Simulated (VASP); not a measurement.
# Ca2AsI (R-3m) in VASP: notebook

The runs below take Ca2AsI through single point, with r2SCAN.

Program: VASP 6.6.1. These are calculated values, not measurements. Logs are shortened: lines on timing, memory, paths and dates and some standing lists are left out, and cuts for length are marked.

## (1) The cell of the first run

The structure is trigonal, space group R-3m (No. 166). Conventional cell: a = 4.145 Å, b = 4.145 Å, c = 20.557 Å, α = 90.00°, β = 90.00°, γ = 120.00°. Ca (site symmetry 3m) has 3 As at 2.78 Å and 3 I at 3.13 Å and 3 Ca at 3.70 Å within 3.7 Å. Within 3.7 Å of As (site symmetry -3m) lie 6 Ca at 2.78 Å. I (site symmetry -3m) has 6 Ca at 3.13 Å and 6 I at 4.14 Å and 6 As at 4.18 Å within 4.2 Å.

## (2) Single point, r2SCAN

POSCAR reads:

```
Ca2AsI
1.0
    2.0724492580      1.1965291370      6.8522315996
   -2.0724492580      1.1965291370      6.8522315996
    0.0000000000     -2.3930582740      6.8522315996
Ca As I
2 1 1
Direct
    0.2351788838      0.2351788838      0.2351788838
    0.7648211162      0.7648211162      0.7648211162
    0.5000000000      0.5000000000      0.5000000000
    0.0000000000      0.0000000000      0.0000000000
```

INCAR.step1 reads:

```
  PREC = Accurate
  ENCUT = 550
  ISMEAR = 0
  SIGMA = 0.01
  LREAL = F
  LASPH = T
  NELM = 120
  NBANDS = 24
  GGA = PE
  ALGO = Normal
  EDIFF = 1E-5
  LWAVE = T
  LCHARG = F
  GGA_COMPAT = F
```

INCAR.step2 reads:

```
  PREC = Accurate
  ENCUT = 550
  EDIFF = 1E-6
  ISMEAR = 0
  SIGMA = 0.01
  LREAL = F
  LASPH = T
  NELM = 120
  ALGO = Normal
  ISIF = 2
  LWAVE = F
  LCHARG = F
  METAGGA = R2SCAN
  LMIXTAU = T
  NBANDS = 24
  ISTART = 1
  GGA_COMPAT = F
```

KPOINTS reads:

```
Automatic mesh
0
Gamma
  6 6 6
```

Potentials or basis: VASP PAW PBE potentials, release 64 (Ca_sv, As, I).

The run is started by

```bash
cat potpaw_PBE.64/Ca_sv/POTCAR potpaw_PBE.64/As/POTCAR potpaw_PBE.64/I/POTCAR > POTCAR
cp INCAR.step1 INCAR
mpirun -np 1 vasp_std > vasp.out
cp INCAR.step2 INCAR
mpirun -np 1 vasp_std > vasp.out
```

OUTCAR:

```text
PREC = Accurate
   ENCUT = 550
   EDIFF = 1E-6
   ISMEAR = 0
   LREAL = F
   LASPH = T
   NELM = 120
   ISIF = 2
   METAGGA = R2SCAN
   ISTART = 1

 ion  position               nearest neighbor table
   1  0.235  0.235  0.235-   3 2.78   3 2.78   3 2.78   4 3.13   4 3.13   4 3.13
   2  0.765  0.765  0.765-   3 2.78   3 2.78   3 2.78   4 3.13   4 3.13   4 3.13
   3  0.500  0.500  0.500-   1 2.78   1 2.78   2 2.78   2 2.78   1 2.78   2 2.78
   4  0.000  0.000  0.000-   2 3.13   2 3.13   1 3.13   1 3.13   2 3.13   1 3.13

  LATTYP: Found a trigonal (rhomboedric) cell.
 ALAT       =     7.2580855463
 COS(alpha) =     0.8369376704

  Lattice vectors:

 A1 = (   2.0724492580,   1.1965291370,   6.8522315996)
 A2 = (  -2.0724492580,   1.1965291370,   6.8522315996)
 A3 = (   0.0000000000,  -2.3930582740,   6.8522315996)

Analysis of symmetry for initial positions (statically):
=====================================================================
 Subroutine PRICEL returns:
 Original cell was already a primitive cell.

 Routine SETGRP: Setting up the symmetry group for a
 trigonal (rhombohedral) supercell.

 Subroutine GETGRP returns: Found 12 space group operations
 (whereof 12 operations were pure point group operations)
 out of a pool of 12 trial point group operations.

The static configuration has the point symmetry D_3d.

Analysis of symmetry for dynamics (positions and initial velocities):
=====================================================================
 Subroutine PRICEL returns:
 Original cell was already a primitive cell.

 Routine SETGRP: Setting up the symmetry group for a
 trigonal (rhombohedral) supercell.

 Subroutine GETGRP returns: Found 12 space group operations
 (whereof 12 operations were pure point group operations)
 out of a pool of 12 trial point group operations.

The dynamic configuration has the point symmetry D_3d.

 Subroutine INISYM returns: Found 12 space group operations
 (whereof 12 operations are pure point group operations),
 and found     1 'primitive' translations

----------------------------------------------------------------------------------------

                                     Primitive cell

  volume of cell :     101.9508

  direct lattice vectors                    reciprocal lattice vectors
     2.072449258  1.196529137  6.852231600     0.241260430  0.139291774  0.048645953
    -2.072449258  1.196529137  6.852231600    -0.241260430  0.139291774  0.048645953
     0.000000000 -2.393058274  6.852231600     0.000000000 -0.278583549  0.048645953

  length of vectors
     7.258085546  7.258085546  7.258085546     0.282798908  0.282798908  0.282798908

  position of ions in fractional coordinates (direct lattice)
     0.235178884  0.235178884  0.235178884
     0.764821116  0.764821116  0.764821116
     0.500000000  0.500000000  0.500000000
     0.000000000  0.000000000  0.000000000

  ion indices of the primitive-cell ions
   primitive index   ion index
                 1           1
                 2           2
                 3           3
                 4           4

----------------------------------------------------------------------------------------

 KPOINTS: Automatic mesh

Automatic generation of k-mesh.
 Grid dimensions read from file:
 generate k-points for:    6    6    6

 Generating k-lattice:

  Cartesian coordinates                     Fractional coordinates (reciprocal lattice)
     0.040210072  0.023215296  0.008107659     0.166666667  0.000000000 -0.000000000
    -0.040210072  0.023215296  0.008107659     0.000000000  0.166666667 -0.000000000
     0.000000000 -0.046430591  0.008107659    -0.000000000 -0.000000000  0.166666667

  Length of vectors
     0.047133151  0.047133151  0.047133151

  Shift w.r.t. Gamma in fractional coordinates (k-lattice)
     0.000000000  0.000000000  0.000000000

 Subroutine IBZKPT returns following result:
 ===========================================

 Found     32 irreducible k-points:

 Following reciprocal coordinates:
            Coordinates               Weight
  0.000000  0.000000  0.000000      1.000000
  0.166667  0.000000 -0.000000      6.000000
  0.333333  0.000000 -0.000000      6.000000
  0.500000  0.000000  0.000000      3.000000
  0.166667  0.166667  0.000000      6.000000
  0.333333  0.166667 -0.000000     12.000000
[... 16 lines left out ...]
  0.500000  0.500000  0.166667      6.000000
 -0.333333  0.500000  0.166667     12.000000
 [... further k-points ...]
   k-points           NKPTS =     32   k-points in BZ     NKDIM =     32   number of bands    NBANDS=     24
   number of dos      NEDOS =    301   number of ions     NIONS =      4
   total plane-waves  NPLWV = 175616
   dimension x,y,z NGX =    56 NGY =   56 NGZ =   56
   dimension x,y,z NGXF=   112 NGYF=  112 NGZF=  112
   ions per type =               2   1   1
   NGX,Y,Z   is equivalent  to a cutoff of  12.83, 12.83, 12.83 a.u.
   NGXF,Y,Z  is equivalent  to a cutoff of  25.65, 25.65, 25.65 a.u.
 SYSTEM =  unknown system
   PREC   = accura    normal or accurate (medium, high low for compatibility)
   ISTART =      1    job   : 0-new  1-cont  2-samecut
   ICHARG =      0    charge: 1-file 2-atom 10-const
   ISPIN  =      1    spin polarized calculation?
   LNONCOLLINEAR =      F non collinear calculations
   LSORBIT =      F    spin-orbit coupling
   LASPH  =      T    aspherical Exc in radial PAW
   ENCUT  =  550.0 eV  40.42 Ry    6.36 a.u.  13.88 13.88 13.88*2*pi/ulx,y,z
   NELM   =    120;   NELMIN=  2; NELMDL=  0     # of ELM steps
   EDIFF  = 0.1E-05   stopping-criterion for ELM
   LREAL  =      F    real-space projection
   EDIFFG = 0.1E-04   stopping-criterion for IOM
   NSW    =      0    number of steps for IOM
   IBRION =     -1    ionic relax: 0-MD 1-quasi-New 2-CG
   NFREE  =      0    steps in history (QN), initial steepest desc. (CG)
   ISIF   =      2    stress and relaxation
   ISYM   =      2    0-nonsym 1-usesym 2-fastsym
   POTIM  = 0.5000    time-step for ionic-motion
   TEBEG  =    0.0;   TEEND  =   0.0 temperature during run
   PSTRESS=    0.0 pullay stress
   NELECT =      32.0000    total number of electrons
   NUPDOWN=      -1.0000    fix difference up-down
   EMIN   =  10.00;   EMAX   =-10.00  energy-range for DOS
   EFERMI =   0.00;   METHOD = LEGACY
   ISMEAR =     0;   SIGMA  =   0.01  broadening in eV -4-tet -1-fermi 0-gaus
   EFERMI_NEDOS =   21; number of points for ismear=-14 and -15
   IALGO  =     38    algorithm
   IMIX   =      4    mixing-type and parameters
     AMIX     =   0.40;   BMIX     =  1.00
     AMIX_MAG =   1.60;   BMIX_MAG =  1.00
  volume/ion in A,a.u.               =      25.49       172.00
  Fermi-wavevector in a.u.,A,eV,Ry     =   1.112572  2.102456 16.841506  1.237816
  Thomas-Fermi vector in A             =   2.249147
   LORBIT       =      0    0 simple, 1 ext, 2 COOP (PROOUT), +10 PAW based schemes
   METAGGA = R2SCAN    functional components
   LHFCALC =     F    Hartree Fock is set to
   AEXX    =    0.0000 exact exchange contribution
   IVDW    =     0    specifies the selected vdW correction
   LEPSILON=     F    determine dielectric tensor
   LRPA    =     F    only Hartree local field effects (RPA)
 non-spin polarized calculation
 Gauss-broadening in eV      SIGMA  =   0.01
  energy-cutoff  :      550.00
  volume of cell :      101.95
 maximum number of plane-waves:      3008
   NGX = 27   NGY = 27   NGZ = 27

 number of electron      32.0000001 magnetization

 Free energy of the ion-electron system (eV)
  ---------------------------------------------------
  ext. energy  EPLUGINS =         0.00000000
  ---------------------------------------------------
  free energy    TOTEN  =       -59.28726195 eV

  energy without entropy =      -59.28726195  energy(sigma->0) =      -59.28726195

 E-fermi :   4.8051     XC(G=0):  -9.9433

 val. band max:        4.7510122696   @ k =   0.0000   0.0000   0.0000
 cond. band min:       5.9600358860   @ k =   0.5000   0.5000  -0.0000
 fundamental gap:      1.2090236164
 Fermi energy:         4.8050667336

 k-point     1 :       0.0000    0.0000    0.0000
  band No.  band energies     occupation
      1     -36.9401      2.00000
      2     -36.9222      2.00000
      3     -17.3089      2.00000
      4     -17.1226      2.00000
      5     -17.0971      2.00000
      6     -17.0971      2.00000
[... 16 lines left out ...]
     23       9.5363      0.00000
     24      10.0997      0.00000

 k-point     2 :       0.1667    0.0000   -0.0000
  band No.  band energies     occupation
      1     -36.9375      2.00000
      2     -36.9217      2.00000
      3     -17.2905      2.00000
      4     -17.1447      2.00000
      5     -17.1105      2.00000
      6     -17.1074      2.00000
[... 16 lines left out ...]
     23       9.8382      0.00000
     24      10.1388      0.00000

 k-point     3 :       0.3333    0.0000   -0.0000
  band No.  band energies     occupation
      1     -36.9317      2.00000
      2     -36.9215      2.00000
      3     -17.2545      2.00000
      4     -17.1972      2.00000
      5     -17.1488      2.00000
      6     -17.1248      2.00000
[... 16 lines left out ...]
     23      10.2826      0.00000
     24      10.5823      0.00000

 k-point     4 :       0.5000    0.0000    0.0000
  band No.  band energies     occupation
      1     -36.9278      2.00000
      2     -36.9224      2.00000
      3     -17.2417      2.00000
      4     -17.2239      2.00000
      5     -17.1546      2.00000
      6     -17.1375      2.00000
[... 16 lines left out ...]
     23      10.3234      0.00000
     24      10.3490      0.00000

 k-point     5 :       0.1667    0.1667    0.0000
  band No.  band energies     occupation
      1     -36.9374      2.00000
      2     -36.9218      2.00000
      3     -17.2886      2.00000
      4     -17.1505      2.00000
      5     -17.1086      2.00000
      6     -17.1062      2.00000
[... 16 lines left out ...]
     23      10.2487      0.00000
     24      10.4324      0.00000

 k-point     6 :       0.3333    0.1667   -0.0000
  band No.  band energies     occupation
      1     -36.9332      2.00000
      2     -36.9215      2.00000
      3     -17.2618      2.00000
      4     -17.1831      2.00000
      5     -17.1526      2.00000
      6     -17.1108      2.00000
[... 16 lines left out ...]
     23      10.0325      0.00000
     24      10.2829      0.00000
[... 379 lines left out ...]
 k-point    21 :      -0.3333    0.3333    0.1667
  band No.  band energies     occupation
      1     -36.9278      2.00000
      2     -36.9224      2.00000
      3     -17.2432      2.00000
      4     -17.2226      2.00000
      5     -17.1693      2.00000
      6     -17.1280      2.00000
[... 16 lines left out ...]
     23      10.4201      0.00000
     24      10.7233      0.00000

 k-point    22 :      -0.1667    0.3333    0.1667
  band No.  band energies     occupation
      1     -36.9281      2.00000
      2     -36.9221      2.00000
      3     -17.2426      2.00000
      4     -17.2211      2.00000
      5     -17.1670      2.00000
      6     -17.1328      2.00000
[... 16 lines left out ...]
     23      10.1930      0.00000
     24      10.6117      0.00000

 k-point    23 :       0.5000    0.5000    0.1667
  band No.  band energies     occupation
      1     -36.9314      2.00000
      2     -36.9218      2.00000
      3     -17.2532      2.00000
      4     -17.2251      2.00000
      5     -17.1294      2.00000
      6     -17.1267      2.00000
[... 16 lines left out ...]
     23      10.4750      0.00000
     24      10.5918      0.00000

 k-point    24 :      -0.3333    0.5000    0.1667
  band No.  band energies     occupation
      1     -36.9279      2.00000
      2     -36.9223      2.00000
      3     -17.2475      2.00000
      4     -17.2288      2.00000
      5     -17.1658      2.00000
      6     -17.1226      2.00000
[... 16 lines left out ...]
     23      10.4728      0.00000
     24      10.6781      0.00000

 [... further k-points ...]

------------------------ aborting loop because EDIFF is reached ----------------------------------------

  FORCE on cell =-STRESS in cart. coord.  units (eV):
  Direction    XX          YY          ZZ          XY          YZ          ZX
  --------------------------------------------------------------------------------------
  -------------------------------------------------------------------------------------
  Total        6.5854732      6.5854732      6.5564628      0.0000000      0.0000000      0.0000000
  in kB      103.4920764    103.4920764    103.0361724      0.0000000      0.0000000      0.0000000
  external PRESSURE =     103.3401084 kB  Pullay stress =       0.0000000 kB

 VOLUME and BASIS-vectors are now :
 -----------------------------------------------------------------------------
  energy-cutoff  :      550.00
  volume of cell :      101.95
      direct lattice vectors                 reciprocal lattice vectors
     2.072449258  1.196529137  6.852231600     0.241260430  0.139291774  0.048645953
    -2.072449258  1.196529137  6.852231600    -0.241260430  0.139291774  0.048645953
     0.000000000 -2.393058274  6.852231600     0.000000000 -0.278583549  0.048645953

 POSITION                                       TOTAL-FORCE (eV/Angst)
 -----------------------------------------------------------------------------------
      0.00000      0.00000      4.83450         0.000000     -0.000000      0.037697
      0.00000      0.00000     15.72219         0.000000     -0.000000     -0.037697
      0.00000      0.00000     10.27835         0.000000      0.000000      0.000000
      0.00000      0.00000      0.00000         0.000000      0.000000      0.000000
 -----------------------------------------------------------------------------------
    total drift:                               -0.000000     -0.000000      0.000000

  FREE ENERGIE OF THE ION-ELECTRON SYSTEM (eV)
  ---------------------------------------------------
  free  energy   TOTEN  =       -59.2872619500 eV

  energy  without entropy=      -59.2872619500  energy(sigma->0) =      -59.28726195
```

Wall time 7.9 min (1 thread of Intel Xeon 6975P-C (Granite Rapids), shared host); peak memory 0.49 GiB.

Results:

* Free energy: -59.2873 eV
* Pressure: 10.3 GPa
* Largest force: 0.038 eV/Å
* Band gap on the k mesh: 1.21 eV (least direct gap 1.62 eV)

Forces on the atoms (eV/Å):
```
Ca   0.000  0.000  0.038
Ca   0.000  0.000 -0.038
As   0.000  0.000  0.000
I    0.000  0.000  0.000
```

Caveat: the cell stands under pressure; the PAW data sets were made with another functional, which shifts forces and pressure a little; spin-orbit coupling is left out, which moves the levels of the heavy elements.

(Part 1 of 2 ends here.)
